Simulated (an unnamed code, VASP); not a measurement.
**One calculation of LiBH4, two programs**

File INCAR:

```
AGGAC    = 1.0          
AGGAX    = 1.0          
ALDAC    = 0.0          
ALDAX    = 1.0          
ALGO     = Normal         # electronic algorithm
EDIFF    = 1E-6           # SCF threshold, eV
EDIFFG   = -0.01          # ionic threshold
ENCUT    = 600            # plane-wave cutoff, eV
GGA      = B5             # functional
IBRION   = 2              # ionic algorithm
ISIF     = 3              # what is computed and relaxed
ISMEAR   = 0              # smearing method
IVDW     = 12             # dispersion correction
LASPH    = T              # aspherical terms in the spheres
LCHARG   = F              # write CHGCAR
LREAL    = F              # projectors in reciprocal space
LWAVE    = F              # write WAVECAR
NELM     = 100            # most SCF steps
NSW      = 80             # ionic steps
PREC     = Accurate       # precision mode
SIGMA    = 0.01           # smearing width, eV
VDW_A1   = 0.4298       
VDW_A2   = 4.2359       
VDW_S6   = 1.0          
VDW_S8   = 2.6996
```

Contents of KPOINTS:

```
k-points
0
Gamma
  5 5 5
```

File POSCAR:

```
LiBH4
1.0
    4.0380310000      0.0000000000      0.0000000000
    2.0190155000      3.4970374273      0.0000000000
    2.0190155000      1.1656791424      3.2970385052
Li B H
1 1 4
Direct
    0.0000000000      0.0000000000      0.0000000000
    0.5000000000      0.5000000000      0.5000000000
    0.3767870000      0.3767870000      0.3767870000
    0.8696400000      0.3767870000      0.3767870000
    0.3767870000      0.3767870000      0.8696400000
    0.3767870000      0.8696400000      0.3767870000
```

Input for the unnamed code:

```yaml
crystal:
  lattice:
    - [4.038031, 0.0, 0.0]
    - [2.0190155000000005, 3.4970374272690803, 0.0]
    - [2.0190155000000005, 1.165679142423027, 3.2970385051801663]
  atoms:
    - { symbol: Li, position: [0.0, 0.0, 0.0] }
    - { symbol: B, position: [0.4999999999999999, 0.5, 0.5] }
    - { symbol: H, position: [0.37678700000000004, 0.376787, 0.376787] }
    - { symbol: H, position: [0.8696400000000003, 0.376787, 0.376787] }
    - { symbol: H, position: [0.37678700000000004, 0.37678700000000004, 0.8696399999999999] }
    - { symbol: H, position: [0.376787, 0.8696400000000001, 0.376787] }
basis:
  ecutwfc: 557.833418042754
kpoints:
  mp_grid:
    grid: [5, 5, 5]
hamiltonian:
  xc: blyp
  dispersion: d3bj
scf:
  occupations:
    method: fixed
relax:
  cell: {}
```

Alike in both runs: task relaxation of cell and atoms; functional BLYP; dispersion D3(BJ); k mesh 5 × 5 × 5; no spin polarisation.

|  | VASP | unnamed code |
| --- | --- | --- |
| version | VASP 6.6.1 | unnamed code |
| potentials or method | VASP PAW PBE potentials, release 64 (Li_sv, B, H), cutoff 600 eV | plane waves, PAW |
| occupations | gaussian, width 0.01 eV | fixed |
| valence electrons in the cell | 10 | 10 |

VASP gave:

```
relaxed volume (Å³/atom)                                     : 7.17
relaxed cell length with the largest relative difference (Å) : 3.932
```

Estimate the unnamed code's values.

relaxed volume (Å³/atom): 7.19; relaxed cell length with the largest relative difference (Å): 3.937.

VASP's potentials were made for PBE, not for BLYP. The unnamed code's warnings: structure snapped to symmetry.

Noted on VASP's run: the cutoff is short for stress, so the pressure is rough.
